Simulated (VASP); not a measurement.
# CdPd (P4mm) in VASP: a series of runs, part 2 of 2

VASP 6.6.1. Earlier steps stand in the parts before.

### Step 4. Single point, r2SCAN

POSCAR reads:

```
CdPd
1.0
    3.0276000000      0.0000000000      0.0000000000
    0.0000000000      3.0276000000      0.0000000000
    0.0000000000      0.0000000000      3.6310000000
Cd Pd
1 1
Direct
    0.0000000000      0.0000000000      0.0000000000
    0.5000000000      0.5000000000      0.5550812448
```

INCAR.step1 reads:

```
SYSTEM = CdPd
PREC = Accurate
ENCUT = 520
ISMEAR = 0
SIGMA = 0.15
LREAL = .FALSE.
LASPH = .TRUE.
NELM = 100
NBANDS = 18
GGA = PE
ALGO = Normal
EDIFF = 1E-4
LWAVE = .TRUE.
LCHARG = .FALSE.
```

INCAR.step2 reads:

```
SYSTEM = CdPd
PREC = Accurate
ENCUT = 520
EDIFF = 1E-7
ISMEAR = 0
SIGMA = 0.15
LREAL = .FALSE.
LASPH = .TRUE.
NELM = 100
ALGO = Normal
ISIF = 2
LWAVE = .FALSE.
LCHARG = .FALSE.
METAGGA = R2SCAN
LMIXTAU = .TRUE.
NBANDS = 18
ISTART = 1
```

KPOINTS reads:

```
Automatic mesh
0
G
  16 16 14
  0 0 0
```

Potentials or basis: VASP PAW PBE potentials, release 64 (Cd, Pd).

Command:

```bash
$ cat potpaw_PBE.64/Cd/POTCAR potpaw_PBE.64/Pd/POTCAR > POTCAR
$ cp INCAR.step1 INCAR
$ mpirun -np 1 vasp_std > vasp.out
$ cp INCAR.step2 INCAR
$ mpirun -np 1 vasp_std > vasp.out
```

OUTCAR:

```text
SYSTEM = CdPd
   PREC = Accurate
   ENCUT = 520
   EDIFF = 1E-7
   ISMEAR = 0
   LREAL = .FALSE.
   LASPH = .TRUE.
   NELM = 100
   ISIF = 2
   METAGGA = R2SCAN
   ISTART = 1

 ion  position               nearest neighbor table
   1  0.000  0.000  0.000-   2 2.68   2 2.68   2 2.68   2 2.68   2 2.94   2 2.94   2 2.94   2 2.94

   2  0.500  0.500  0.555-   1 2.68   1 2.68   1 2.68   1 2.68   1 2.94   1 2.94   1 2.94   1 2.94

  LATTYP: Found a simple tetragonal cell.
 ALAT       =     3.0276000000
 C/A-ratio  =     1.1992997754

  Lattice vectors:

 A1 = (   3.0276000000,   0.0000000000,   0.0000000000)
 A2 = (   0.0000000000,   3.0276000000,   0.0000000000)
 A3 = (   0.0000000000,   0.0000000000,   3.6310000000)

Analysis of symmetry for initial positions (statically):
=====================================================================
 Subroutine PRICEL returns:
 Original cell was already a primitive cell.

 Routine SETGRP: Setting up the symmetry group for a
 simple tetragonal supercell.

 Subroutine GETGRP returns: Found  8 space group operations
 (whereof  8 operations were pure point group operations)
 out of a pool of 16 trial point group operations.

The static configuration has the point symmetry C_4v.

Analysis of symmetry for dynamics (positions and initial velocities):
=====================================================================
 Subroutine PRICEL returns:
 Original cell was already a primitive cell.

 Routine SETGRP: Setting up the symmetry group for a
 simple tetragonal supercell.

 Subroutine GETGRP returns: Found  8 space group operations
 (whereof  8 operations were pure point group operations)
 out of a pool of 16 trial point group operations.

The dynamic configuration has the point symmetry C_4v.

 Subroutine INISYM returns: Found  8 space group operations
 (whereof  8 operations are pure point group operations),
 and found     1 'primitive' translations

----------------------------------------------------------------------------------------

                                     Primitive cell

  volume of cell :      33.2831

  direct lattice vectors                    reciprocal lattice vectors
     3.027600000  0.000000000  0.000000000     0.330294623  0.000000000  0.000000000
     0.000000000  3.027600000  0.000000000     0.000000000  0.330294623  0.000000000
     0.000000000  0.000000000  3.631000000     0.000000000  0.000000000  0.275406224

  length of vectors
     3.027600000  3.027600000  3.631000000     0.330294623  0.330294623  0.275406224

  position of ions in fractional coordinates (direct lattice)
     0.000000000  0.000000000  0.000000000
     0.500000000  0.500000000  0.555081245

  ion indices of the primitive-cell ions
   primitive index   ion index
                 1           1
                 2           2

----------------------------------------------------------------------------------------

 KPOINTS: Automatic mesh

Automatic generation of k-mesh.
 Grid dimensions read from file:
 generate k-points for:   16   16   14

 Generating k-lattice:

  Cartesian coordinates                     Fractional coordinates (reciprocal lattice)
     0.020643414  0.000000000  0.000000000     0.062500000  0.000000000  0.000000000
     0.000000000  0.020643414  0.000000000     0.000000000  0.062500000  0.000000000
     0.000000000  0.000000000  0.019671873     0.000000000  0.000000000  0.071428571

  Length of vectors
     0.020643414  0.020643414  0.019671873

  Shift w.r.t. Gamma in fractional coordinates (k-lattice)
     0.000000000  0.000000000  0.000000000

 Subroutine IBZKPT returns following result:
 ===========================================

 Found    360 irreducible k-points:

 Following reciprocal coordinates:
            Coordinates               Weight
  0.000000  0.000000  0.000000      1.000000
  0.062500  0.000000  0.000000      4.000000
  0.125000  0.000000  0.000000      4.000000
  0.187500  0.000000  0.000000      4.000000
  0.250000  0.000000  0.000000      4.000000
  0.312500  0.000000  0.000000      4.000000
[... 16 lines left out ...]
  0.437500  0.125000  0.000000      8.000000
  0.500000  0.125000  0.000000      4.000000
 [... further k-points ...]
   k-points           NKPTS =    360   k-points in BZ     NKDIM =    360   number of bands    NBANDS=     18
   number of dos      NEDOS =    301   number of ions     NIONS =      2
   total plane-waves  NPLWV =  16128
   dimension x,y,z NGX =    24 NGY =   24 NGZ =   28
   dimension x,y,z NGXF=    48 NGYF=   48 NGZF=   56
   ions per type =               1   1
   NGX,Y,Z   is equivalent  to a cutoff of  13.18, 13.18, 12.82 a.u.
   NGXF,Y,Z  is equivalent  to a cutoff of  26.36, 26.36, 25.64 a.u.
 SYSTEM =  CdPd
   PREC   = accura    normal or accurate (medium, high low for compatibility)
   ISTART =      1    job   : 0-new  1-cont  2-samecut
   ICHARG =      0    charge: 1-file 2-atom 10-const
   ISPIN  =      1    spin polarized calculation?
   LNONCOLLINEAR =      F non collinear calculations
   LSORBIT =      F    spin-orbit coupling
   LASPH  =      T    aspherical Exc in radial PAW
   ENCUT  =  520.0 eV  38.22 Ry    6.18 a.u.   5.63  5.63  6.75*2*pi/ulx,y,z
   NELM   =    100;   NELMIN=  2; NELMDL=  0     # of ELM steps
   EDIFF  = 0.1E-06   stopping-criterion for ELM
   LREAL  =      F    real-space projection
   EDIFFG = 0.1E-05   stopping-criterion for IOM
   NSW    =      0    number of steps for IOM
   IBRION =     -1    ionic relax: 0-MD 1-quasi-New 2-CG
   NFREE  =      0    steps in history (QN), initial steepest desc. (CG)
   ISIF   =      2    stress and relaxation
   ISYM   =      2    0-nonsym 1-usesym 2-fastsym
   POTIM  = 0.5000    time-step for ionic-motion
   TEBEG  =    0.0;   TEEND  =   0.0 temperature during run
   PSTRESS=    0.0 pullay stress
   NELECT =      22.0000    total number of electrons
   NUPDOWN=      -1.0000    fix difference up-down
   EMIN   =  10.00;   EMAX   =-10.00  energy-range for DOS
   EFERMI =   0.00;   METHOD = LEGACY
   ISMEAR =     0;   SIGMA  =   0.15  broadening in eV -4-tet -1-fermi 0-gaus
   EFERMI_NEDOS =   21; number of points for ismear=-14 and -15
   IALGO  =     38    algorithm
   IMIX   =      4    mixing-type and parameters
     AMIX     =   0.40;   BMIX     =  1.00
     AMIX_MAG =   1.60;   BMIX_MAG =  1.00
  volume/ion in A,a.u.               =      16.64       112.30
  Fermi-wavevector in a.u.,A,eV,Ry     =   1.426072  2.694884 27.669896  2.033680
  Thomas-Fermi vector in A             =   2.546388
   LORBIT       =      0    0 simple, 1 ext, 2 COOP (PROOUT), +10 PAW based schemes
   METAGGA = R2SCAN    functional components
   LHFCALC =     F    Hartree Fock is set to
   AEXX    =    0.0000 exact exchange contribution
   IVDW    =     0    specifies the selected vdW correction
   LEPSILON=     F    determine dielectric tensor
   LRPA    =     F    only Hartree local field effects (RPA)
 non-spin polarized calculation
 Gauss-broadening in eV      SIGMA  =   0.15
  energy-cutoff  :      520.00
  volume of cell :       33.28
 maximum number of plane-waves:       914
 NGX is ok and might be reduce to    24
   NGX = 11   NGY = 11   NGZ = 13

 number of electron      21.9999995 magnetization

 Free energy of the ion-electron system (eV)
  ---------------------------------------------------
  ext. energy  EPLUGINS =         0.00000000
  ---------------------------------------------------
  free energy    TOTEN  =       -43.78839720 eV

  energy without entropy =      -43.78223832  energy(sigma->0) =      -43.78531776

 E-fermi :   6.4196     XC(G=0): -13.3188

 val. band max:        6.4008186944   @ k =   0.5000   0.1250   0.4286
 cond. band min:       6.4240238564   @ k =   0.2500   0.0000   0.3571
 fundamental gap:      0.0232051620
 Fermi energy:         6.4196161238

 k-point     1 :       0.0000    0.0000    0.0000
  band No.  band energies     occupation
      1      -3.5880      2.00000
      2      -3.3733      2.00000
      3      -2.5049      2.00000
      4      -2.4851      2.00000
      5      -2.4851      2.00000
      6      -2.2669      2.00000
[... 10 lines left out ...]
     17      21.8912      0.00000
     18      23.7235      0.00000
[... 463 lines left out ...]
 k-point    24 :       0.5000    0.1250    0.0000
  band No.  band energies     occupation
      1      -3.0566      2.00000
      2      -2.9493      2.00000
      3      -2.8066      2.00000
      4      -2.5408      2.00000
      5      -2.4652      2.00000
      6       1.6775      2.00000
[... 10 lines left out ...]
     17      18.6691      0.00000
     18      19.8340      0.00000

 [... further k-points ...]
[... 5 lines left out ...]
  --------------------------------------------------------------------------------------
  -------------------------------------------------------------------------------------
  Total        1.4008443      1.4008443      1.2258547      0.0000000      0.0000000      0.0000000
  in kB       67.4337339     67.4337339     59.0100997      0.0000000      0.0000000      0.0000000
  external PRESSURE =      64.6258558 kB  Pullay stress =       0.0000000 kB

 VOLUME and BASIS-vectors are now :
 -----------------------------------------------------------------------------
  energy-cutoff  :      520.00
  volume of cell :       33.28
      direct lattice vectors                 reciprocal lattice vectors
     3.027600000  0.000000000  0.000000000     0.330294623  0.000000000  0.000000000
     0.000000000  3.027600000  0.000000000     0.000000000  0.330294623  0.000000000
     0.000000000  0.000000000  3.631000000     0.000000000  0.000000000  0.275406224

 POSITION                                       TOTAL-FORCE (eV/Angst)
 -----------------------------------------------------------------------------------
      0.00000      0.00000      0.00000         0.000000     -0.000000      1.451369
      1.51380      1.51380      2.01550         0.000000      0.000000     -1.451369
 -----------------------------------------------------------------------------------
    total drift:                                0.000000      0.000000     -0.000577

  FREE ENERGIE OF THE ION-ELECTRON SYSTEM (eV)
  ---------------------------------------------------
  free  energy   TOTEN  =       -43.7883971985 eV

  energy  without entropy=      -43.7822383245  energy(sigma->0) =      -43.78531776
```

OUTCAR.step1:

```text
SYSTEM = CdPd
   PREC = Accurate
   ENCUT = 520
   ISMEAR = 0
   LREAL = .FALSE.
   LASPH = .TRUE.
[... 729 lines left out ...]
      0.00000      0.00000      0.00000        -0.000000     -0.000000      1.513424
      1.51380      1.51380      2.01550         0.000000      0.000000     -1.513424
 -----------------------------------------------------------------------------------
    total drift:                                0.000000      0.000000     -0.011337

  FREE ENERGIE OF THE ION-ELECTRON SYSTEM (eV)
  ---------------------------------------------------
  free  energy   TOTEN  =        -6.5776260644 eV

  energy  without entropy=       -6.5712341945  energy(sigma->0) =       -6.57443013
```

Run time: 8.3 min. Hardware: 1 thread of Intel Xeon Platinum 8259CL at 2.50GHz (Skylake/Cascade Lake), shared host; peak memory 0.33 GiB.

Results:

```yaml
Free_energy: -43.7884 eV
Pressure: 6.5 GPa
Largest_force: 1.451 eV/Å
Band_gap_on_the_k_mesh: none (metal or under the smearing width)
```

Forces in eV/Å, atoms in the order of the input:
```
Cd   0.000  0.000  1.451
Pd   0.000  0.000 -1.451
```

Stress tensor (GPa, compression positive):
```
6.74 0.00 0.00
0.00 6.74 0.00
0.00 0.00 5.90
```

Caveat: the PAW data sets were made with another functional, which shifts forces and pressure a little.

### Step 5. Summary

```csv
cell,gap on the mesh (eV),pressure (GPa),largest force (eV/Å)
"all Pd atoms moved -0.100 Å, as atom 2 towards its neighbour atom 2 (Pd) at 3.631 Å",none,4.1,0.72
"all Pd atoms moved +0.150 Å, as atom 2 towards its neighbour atom 2 (Pd) at 3.631 Å",none,5.1,1.08
"all Pd atoms moved -0.200 Å, as atom 2 towards its neighbour atom 2 (Pd) at 3.631 Å",none,6.5,1.45
```

Alike in all rows: task single point; level r2SCAN; potentials or basis VASP PAW PBE potentials, release 64 (Cd, Pd); no spin polarisation; k mesh 16 × 16 × 14; cutoff (eV) 520; smearing gaussian 0.15 eV.

Caveats: the PAW data sets were made with another functional, which shifts forces and pressure a little.

Absolute energies hang on the potentials; compare differences alone.
